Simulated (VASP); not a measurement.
# TiBrO: zone-centre modes, functional by functional, part 2 of 3

How much do the zone-centre frequencies of TiBrO depend on the functional? The starting structure is a measured crystal structure from the Crystallography Open Database.

VASP 6.6.1.

### 2. Modes with LDA (continued)

Level of this step: LDA, no spin polarisation; plane waves and PAW (Br, Ti_sv, O) (VASP).

OUTCAR, selected parts (step 2):

```text
ion  position               nearest neighbor table
   1  0.000  0.000  0.669-   3 2.53   3 2.53
   2  0.500  0.500  0.331-   4 2.53   4 2.53
   3  0.500  0.000  0.918-   6 1.97   6 1.97   5 2.05   5 2.05   1 2.53   1 2.53   4 2.87   4 2.87
                             4 2.87   4 2.87
   4  0.000  0.500  0.082-   5 1.97   5 1.97   6 2.05   6 2.05   2 2.53   2 2.53   3 2.87   3 2.87
                             3 2.87   3 2.87
   5  0.000  0.000  0.075-   4 1.97   4 1.97   3 2.05   3 2.05
   6  0.500  0.500  0.925-   3 1.97   3 1.97   4 2.05   4 2.05

  LATTYP: Found a simple orthorhombic cell.
 ALAT       =     3.2963666077
 B/A-ratio  =     1.1972345174
 C/A-ratio  =     2.3440188097

 Subroutine GETGRP returns: Found  8 space group operations
 (whereof  4 operations were pure point group operations)

The static configuration has the point symmetry C_2v.
 The point group associated with its full space group is D_2h.

 Found    108 irreducible k-points:

   k-points           NKPTS =    108   k-points in BZ     NKDIM =    108   number of bands    NBANDS=     31

   dimension x,y,z NGX =    28 NGY =   30 NGZ =   60
   dimension x,y,z NGXF=    56 NGYF=   60 NGZF=  120

   ENCUT  =  520.0 eV  38.22 Ry    6.18 a.u.   6.13  7.34 14.37*2*pi/ulx,y,z

   NELECT =      50.0000    total number of electrons

 k-points in reciprocal lattice and weights: Automatic mesh
   0.00000000  0.00000000  0.00000000       0.003
   0.10000000  0.00000000  0.00000000       0.005
   0.20000000  0.00000000  0.00000000       0.005
   0.30000000  0.00000000  0.00000000       0.005
   0.40000000  0.00000000  0.00000000       0.005
   0.50000000  0.00000000  0.00000000       0.003
   0.00000000  0.10000000  0.00000000       0.005
   0.10000000  0.10000000  0.00000000       0.010
   0.20000000  0.10000000  0.00000000       0.010
[...]
0.40000000  0.50000000  0.50000000       0.005
   0.50000000  0.50000000  0.50000000       0.003

 average (electrostatic) potential at core
       1 -66.8335       2 -66.8525       3 -76.6893       4 -76.6812       5 -72.8690
       6 -72.8412

 E-fermi :   5.3839

 k-point     1 :       0.0000    0.0000    0.0000
  band No.  band energies     occupation
    ...
     22       2.7094      2.00000
     23       2.8115      2.00000
     24       3.5054      2.00000
     25       4.3905      2.00000
     26       5.0371      2.00515
     27       5.8539     -0.00009
     28       6.2320     -0.00000
     29       6.3558     -0.00000
     30       6.9478     -0.00000
     31       7.2955     -0.00000

 k-point     2 :       0.1000    0.0000    0.0000
  band No.  band energies     occupation
    ...
     22       2.5889      2.00000
     23       2.6068      2.00000
     24       2.9484      2.00000
     25       4.4949      2.00000
     26       5.3283      1.58151
     27       5.7227     -0.00635
     28       6.3926     -0.00000
     29       6.3961     -0.00000
     30       6.9771     -0.00000
     31       7.3582     -0.00000

 k-point     3 :       0.2000    0.0000    0.0000
  band No.  band energies     occupation
    ...
     22       2.3370      2.00000
     23       2.3723      2.00000
     24       2.4133      2.00000
     25       4.6794      2.00000
     26       5.3845      0.99271
     27       5.6748     -0.01934
     28       6.4953     -0.00000
     29       6.5140     -0.00000
     30       7.0388     -0.00000
     31       7.3747     -0.00000

  Total        0.1241125      0.1297393      0.1436663      0.0000000      0.0000000      0.0000000
  in kB        1.9782410      2.0679278      2.2899106      0.0000000      0.0000000      0.0000000
  external PRESSURE =       2.1120265 kB  Pullay stress =       0.0000000 kB

  energy-cutoff  :      520.00
  volume of cell :      100.52
      direct lattice vectors                 reciprocal lattice vectors
     3.296366608  0.000000000  0.000000000     0.303364316  0.000000000  0.000000000
     0.000000000  3.946523885  0.000000000     0.000000000  0.253387545  0.000000000
     0.000000000  0.000000000  7.726745332     0.000000000  0.000000000  0.129420598

 POSITION                                       TOTAL-FORCE (eV/Angst)
 -----------------------------------------------------------------------------------
      0.00000      0.00000      5.16840         0.000000      0.000000     -0.030246
      1.64818      1.97326      2.55835         0.000000      0.000000     -0.007198
      1.64818      0.00000      7.09032         0.000000      0.000000     -0.050924
      0.00000      1.97326      0.63642         0.000000      0.000000     -0.062270
      0.00000      0.00000      0.56440         0.000000      0.000000      0.148268
      1.64818      1.97326      7.14734         0.000000      0.000000      0.002371
 -----------------------------------------------------------------------------------
    total drift:                                0.000000      0.000000     -0.000046

  FREE ENERGIE OF THE ION-ELECTRON SYSTEM (eV)
  ---------------------------------------------------
  free  energy   TOTEN  =       -46.2538268688 eV

  energy  without entropy=      -46.2497691426  energy(sigma->0) =      -46.25247429

 Eigenvectors and eigenvalues of the dynamical matrix
 ----------------------------------------------------

   1 f  =   17.969084 THz   112.903088 2PiTHz  599.384141 cm-1    74.314129 meV
             X         Y         Z           dx          dy          dz
      0.000000  0.000000  5.168396    -0.000000   -0.008988    0.000000
      1.648183  1.973262  2.558350    -0.000000    0.008988    0.000000
      1.648183  0.000000  7.090321    -0.000000   -0.281930   -0.000000
      0.000000  1.973262  0.636425    -0.000000    0.281930    0.000000
      0.000000  0.000000  0.579403     0.000000   -0.648409    0.000000
      1.648183  1.973262  7.147342     0.000000    0.648409    0.000000

   2 f  =   16.452235 THz   103.372440 2PiTHz  548.787483 cm-1    68.040945 meV
             X         Y         Z           dx          dy          dz
      0.000000  0.000000  5.168396    -0.000000   -0.004190   -0.000000
      1.648183  1.973262  2.558350    -0.000000   -0.004190    0.000000
      1.648183  0.000000  7.090321    -0.000000   -0.349750   -0.000000
      0.000000  1.973262  0.636425    -0.000000   -0.349750   -0.000000
      0.000000  0.000000  0.579403     0.000000    0.614539    0.000000
      1.648183  1.973262  7.147342     0.000000    0.614539    0.000000

   3 f  =   14.899623 THz    93.617095 2PiTHz  496.997942 cm-1    61.619864 meV
             X         Y         Z           dx          dy          dz
      0.000000  0.000000  5.168396     0.020777   -0.000000    0.000000
      1.648183  1.973262  2.558350     0.020777   -0.000000   -0.000000
      1.648183  0.000000  7.090321     0.333179   -0.000000   -0.000000
      0.000000  1.973262  0.636425     0.333179   -0.000000    0.000000
      0.000000  0.000000  0.579403    -0.623346   -0.000000    0.000000
      1.648183  1.973262  7.147342    -0.623346    0.000000    0.000000

   4 f  =   13.888163 THz    87.261901 2PiTHz  463.259251 cm-1    57.436801 meV
             X         Y         Z           dx          dy          dz
      0.000000  0.000000  5.168396     0.000000    0.000000   -0.005766
      1.648183  1.973262  2.558350    -0.000000   -0.000000   -0.005766
      1.648183  0.000000  7.090321    -0.000000    0.000000   -0.348291
      0.000000  1.973262  0.636425     0.000000    0.000000   -0.348291
      0.000000  0.000000  0.579403     0.000000   -0.000000    0.615353
      1.648183  1.973262  7.147342    -0.000000   -0.000000    0.615353

   5 f  =   13.623185 THz    85.596997 2PiTHz  454.420545 cm-1    56.340942 meV
             X         Y         Z           dx          dy          dz
      0.000000  0.000000  5.168396     0.014825    0.000000   -0.000000
      1.648183  1.973262  2.558350    -0.014825    0.000000    0.000000
      1.648183  0.000000  7.090321    -0.218934   -0.000000    0.000000
      0.000000  1.973262  0.636425     0.218934    0.000000    0.000000
      0.000000  0.000000  0.579403     0.672196    0.000000   -0.000000
      1.648183  1.973262  7.147342    -0.672196    0.000000   -0.000000

   6 f  =   12.294298 THz    77.247355 2PiTHz  410.093651 cm-1    50.845110 meV
             X         Y         Z           dx          dy          dz
      0.000000  0.000000  5.168396    -0.000000    0.000000   -0.063012
      1.648183  1.973262  2.558350     0.000000    0.000000    0.063012
      1.648183  0.000000  7.090321     0.000000   -0.000000    0.054353
      0.000000  1.973262  0.636425    -0.000000    0.000000   -0.054353
      0.000000  0.000000  0.579403    -0.000000   -0.000000    0.702193
      1.648183  1.973262  7.147342     0.000000   -0.000000   -0.702193

   7 f  =    9.076600 THz    57.029961 2PiTHz  302.762792 cm-1    37.537785 meV
             X         Y         Z           dx          dy          dz
      0.000000  0.000000  5.168396    -0.000000    0.000000   -0.316560
      1.648183  1.973262  2.558350    -0.000000   -0.000000    0.316560
      1.648183  0.000000  7.090321     0.000000   -0.000000    0.627585
      0.000000  1.973262  0.636425     0.000000    0.000000   -0.627585
      0.000000  0.000000  0.579403    -0.000000    0.000000   -0.076985
      1.648183  1.973262  7.147342    -0.000000   -0.000000    0.076985

   8 f  =    8.004900 THz    50.296272 2PiTHz  267.014731 cm-1    33.105592 meV
             X         Y         Z           dx          dy          dz
      0.000000  0.000000  5.168396     0.000000    0.000000   -0.471285
      1.648183  1.973262  2.558350     0.000000   -0.000000   -0.471285
      1.648183  0.000000  7.090321    -0.000000   -0.000000    0.460646
      0.000000  1.973262  0.636425    -0.000000    0.000000    0.460646
      0.000000  0.000000  0.579403    -0.000000    0.000000    0.256311
      1.648183  1.973262  7.147342    -0.000000   -0.000000    0.256311

   9 f  =    7.193192 THz    45.196158 2PiTHz  239.939056 cm-1    29.748638 meV
             X         Y         Z           dx          dy          dz
      0.000000  0.000000  5.168396    -0.000000    0.075283    0.000000
      1.648183  1.973262  2.558350     0.000000   -0.075283    0.000000
      1.648183  0.000000  7.090321     0.000000   -0.645157   -0.000000
      0.000000  1.973262  0.636425    -0.000000    0.645157   -0.000000
      0.000000  0.000000  0.579403     0.000000    0.279473   -0.000000
      1.648183  1.973262  7.147342    -0.000000   -0.279473   -0.000000

  10 f  =    6.300119 THz    39.584813 2PiTHz  210.149340 cm-1    26.055186 meV
             X         Y         Z           dx          dy          dz
      0.000000  0.000000  5.168396    -0.204992    0.000000   -0.000000
      1.648183  1.973262  2.558350     0.204992    0.000000    0.000000
      1.648183  0.000000  7.090321     0.642127    0.000000   -0.000000
      0.000000  1.973262  0.636425    -0.642127   -0.000000    0.000000
      0.000000  0.000000  0.579403     0.213662   -0.000000   -0.000000
      1.648183  1.973262  7.147342    -0.213662    0.000000   -0.000000

  11 f  =    5.130703 THz    32.237156 2PiTHz  171.141820 cm-1    21.218872 meV
             X         Y         Z           dx          dy          dz
      0.000000  0.000000  5.168396     0.470747    0.000000    0.000000
      1.648183  1.973262  2.558350     0.470747    0.000000   -0.000000
      1.648183  0.000000  7.090321    -0.471696    0.000000    0.000000
      0.000000  1.973262  0.636425    -0.471696   -0.000000   -0.000000
      0.000000  0.000000  0.579403    -0.236432   -0.000000   -0.000000
      1.648183  1.973262  7.147342    -0.236432   -0.000000   -0.000000

  12 f  =    4.226988 THz    26.558951 2PiTHz  140.997152 cm-1    17.481411 meV
             X         Y         Z           dx          dy          dz
      0.000000  0.000000  5.168396     0.000000    0.000000   -0.629141
      1.648183  1.973262  2.558350     0.000000   -0.000000    0.629141
      1.648183  0.000000  7.090321    -0.000000   -0.000000   -0.321221
      0.000000  1.973262  0.636425    -0.000000    0.000000    0.321221
      0.000000  0.000000  0.579403    -0.000000   -0.000000   -0.031592
      1.648183  1.973262  7.147342     0.000000    0.000000    0.031592

  13 f  =    3.341465 THz    20.995041 2PiTHz  111.459262 cm-1    13.819181 meV
             X         Y         Z           dx          dy          dz
      0.000000  0.000000  5.168396     0.676578    0.000000    0.000000
      1.648183  1.973262  2.558350    -0.676578   -0.000000   -0.000000
      1.648183  0.000000  7.090321     0.199351    0.000000    0.000000
      0.000000  1.973262  0.636425    -0.199351    0.000000   -0.000000
      0.000000  0.000000  0.579403     0.050007    0.000000   -0.000000
      1.648183  1.973262  7.147342    -0.050007    0.000000   -0.000000
    [... 42 further lines ...]
      0.000000  1.973262  0.636425     0.000000    0.409204    0.000000
      0.000000  0.000000  0.579403     0.000000    0.236474    0.000000
      1.648183  1.973262  7.147342     0.000000    0.236474    0.000000

 ELASTIC MODULI CONTR FROM IONIC RELAXATION (kBar)
 Direction    XX          YY          ZZ          XY          YZ          ZX
 --------------------------------------------------------------------------------
 XX        -630.5633   -532.1462   -771.0499      0.0000      0.0000      0.0000
 YY        -532.1462   -703.9716   -302.8160      0.0000      0.0000      0.0000
 ZZ        -771.0499   -302.8160  -1417.9126      0.0000      0.0000      0.0000
 XY           0.0000      0.0000      0.0000      0.0000      0.0000      0.0000
 YZ           0.0000      0.0000      0.0000      0.0000   -205.1971      0.0000
 ZX           0.0000      0.0000      0.0000      0.0000      0.0000   -833.6406
 --------------------------------------------------------------------------------

 total charge
# of ion       s       p       d       tot
------------------------------------------
    1        1.618   3.251   0.025   4.895
    2        1.618   3.251   0.025   4.895
    3        2.185   6.214   1.964  10.363
    4        2.185   6.214   1.964  10.363
    5        1.557   3.482   0.000   5.039
    6        1.557   3.482   0.000   5.039
--------------------------------------------------
tot         10.722  25.893   3.978  40.594

[... 3 further parts left out ...]
```

This run has no spin polarisation, although Ti can carry a moment. The last energy, forces, stress and levels in OUTCAR belong to the last displaced cell, not to the cell of POSCAR.

LDA: the zone-centre modes are at the top B3g (3) 599.4, B2u (2) 548.8, B3u (2) 497.0, B1u (2) 463.3 cm⁻¹, at the bottom Ag (1) 141.0, B2g (1) 111.5, B2u (1) 104.0, B3g (1) 74.8 cm⁻¹, with 7 more of the listed ones between.

### 3. Modes with LDA at the measured cell

The atoms were first relaxed in the fixed cell, in a run that isn't shown.

Input file INCAR:

```
SYSTEM = TiBrO
PREC = Accurate
ENCUT = 520
EDIFF = 1E-08
NELM = 100
ISMEAR = 1
SIGMA = 0.15
LREAL = .FALSE.
ALGO = Normal
GGA = CA
NBANDS = 31
LASPH = .TRUE.
LORBIT = 11
LWAVE = .FALSE.
LCHARG = .FALSE.
KPAR = 8
IBRION = 6
NFREE = 2
POTIM = 0.015
NSW = 1
ISIF = 2
```

Input file POSCAR:

```
TiBrO
1.0
    3.4870000000      0.0000000000      0.0000000000
    0.0000000000      3.7870000000      0.0000000000
    0.0000000000      0.0000000000      8.5290000000
Br Ti O
2 2 2
Direct
    0.0000000000      0.0000000000      0.7044753517
    0.5000000000      0.5000000000      0.2955246483
    0.5000000000      0.0000000000      0.9259685894
    0.0000000000      0.5000000000      0.0740314106
    0.0000000000      0.0000000000      0.0645841121
    0.5000000000      0.5000000000      0.9354158879
```

Input file KPOINTS:

```
Automatic mesh
0
Gamma
10 10 4
0 0 0
```

PAW data sets: Br, Ti_sv and O (LDA family, release 64).

Run with:

```sh
mpirun -np 8 vasp_std
```

Log:

```text
[banner, memory and clock lines left out]
running    8 mpi-ranks, on    1 nodes
[...]
[... a notice as in an earlier step ...]

 LDA part: xc-table for (Slater(with rela. corr.)+CA(PZ))
 , standard interpolation
 POSCAR, INCAR and KPOINTS ok, starting setup
[...]
entering main loop
       N       E                     dE             d eps       ncg     rms          rms(c)
DAV:   1     0.624430997270E+03    0.62443E+03   -0.24727E+04  6696   0.168E+03
DAV:   2     0.418187317494E+02   -0.58261E+03   -0.56313E+03  7229   0.492E+02
DAV:   3    -0.476799170215E+02   -0.89499E+02   -0.88139E+02 10718   0.175E+02
DAV:   4    -0.541027852272E+02   -0.64229E+01   -0.64035E+01 10252   0.428E+01
[...]
DAV:  16    -0.459021881800E+02   -0.67079E-07   -0.60442E-07  7935   0.580E-03    0.157E-03
DAV:  17    -0.459021881687E+02    0.11365E-07   -0.50157E-08  7475   0.156E-03    0.549E-04
DAV:  18    -0.459021881666E+02    0.21091E-08   -0.23761E-08  6182   0.100E-03
   1 F= -.45902188E+02 E0= -.45902007E+02  d E =-.543706E-03
[... from here on, the cycles between the ionic steps are left out ...]
   2 F= -.45901785E+02 E0= -.45901603E+02  d E =-.545635E-03
   3 F= -.45901785E+02 E0= -.45901603E+02  d E =-.545635E-03
   4 F= -.45902033E+02 E0= -.45901851E+02  d E =-.545185E-03
   5 F= -.45902033E+02 E0= -.45901851E+02  d E =-.545135E-03
   6 F= -.45901196E+02 E0= -.45901018E+02  d E =-.533048E-03
   7 F= -.45901224E+02 E0= -.45901037E+02  d E =-.561287E-03
   8 F= -.45901427E+02 E0= -.45901242E+02  d E =-.557175E-03
   9 F= -.45901427E+02 E0= -.45901242E+02  d E =-.557164E-03
  10 F= -.45899354E+02 E0= -.45899161E+02  d E =-.578950E-03
  11 F= -.45899354E+02 E0= -.45899161E+02  d E =-.578938E-03
  12 F= -.45900786E+02 E0= -.45900501E+02  d E =-.856549E-03
  13 F= -.45900816E+02 E0= -.45900750E+02  d E =-.196149E-03
  14 F= -.45901132E+02 E0= -.45900948E+02  d E =-.551104E-03
  15 F= -.45901132E+02 E0= -.45900948E+02  d E =-.551085E-03
  16 F= -.45899495E+02 E0= -.45899304E+02  d E =-.574426E-03
  17 F= -.45899495E+02 E0= -.45899304E+02  d E =-.574421E-03
  18 F= -.45901214E+02 E0= -.45900993E+02  d E =-.662862E-03
  19 F= -.45901215E+02 E0= -.45901086E+02  d E =-.388712E-03
 Finite differences progress:
  Degree of freedom:   9/  9
  Displacement:        2/  2
  Total:              18/ 18
```

The job ended after 21 min (8 MPI ranks of AMD EPYC 7R43, shared host; peak memory 5.8 GiB; 2.8 h of CPU time).

From OUTCAR (step 3):

```text
  Total       -4.5483008      8.2599624     -0.6416322      0.0000000      0.0000000      0.0000000
  in kB      -64.7015071    117.5014665     -9.1274903      0.0000000      0.0000000      0.0000000
  external PRESSURE =      14.5574897 kB  Pullay stress =       0.0000000 kB

 POSITION                                       TOTAL-FORCE (eV/Angst)
 -----------------------------------------------------------------------------------
      0.00000      0.00000      6.00847         0.000000      0.000000     -0.025672
      1.74350      1.89350      2.52053         0.000000      0.000000     -0.009273
      1.74350      0.00000      7.89759         0.000000      0.000000     -0.053219
      0.00000      1.89350      0.63141         0.000000      0.000000     -0.036345
      0.00000      0.00000      0.53584         0.000000      0.000000      0.130890
      1.74350      1.89350      7.97816         0.000000      0.000000     -0.006382
 -----------------------------------------------------------------------------------
    total drift:                                0.000000     -0.000000     -0.000339

  FREE ENERGIE OF THE ION-ELECTRON SYSTEM (eV)
  ---------------------------------------------------
  free  energy   TOTEN  =       -45.9012154143 eV

  energy  without entropy=      -45.9008267027  energy(sigma->0) =      -45.90108584

[... 1 part as in an earlier step ...]

[... 2 further parts left out ...]
[key lines of the parts left out:]
E-fermi :   4.1997
```

The last energy, forces and stress in OUTCAR belong to the last displaced cell, not to that of POSCAR.

With LDA at the measured cell the modes are at the top B3g (3) 727.9, B2u (2) 706.3 cm⁻¹, at the bottom B2g (1) 78.9, B3g (1) 63.4 cm⁻¹, with 11 more of the listed ones between; the largest shift is +157.5 cm⁻¹, in B2u (2), from LDA.

(Continued in part 3 of 3.)

[Lines on the potential files, build, host, timing and source positions are cut from VASP's logs without a mark.]

[Logs are printed without paths, hosts, clocks, repeated set-up lines and the standing remarks that a program may print on its own settings, such as how far it seeks lower states.]

[Hosts, paths, dates, database ids (printed as entryN), source tags and the programs' standing remarks are cut or masked in the printed files.]
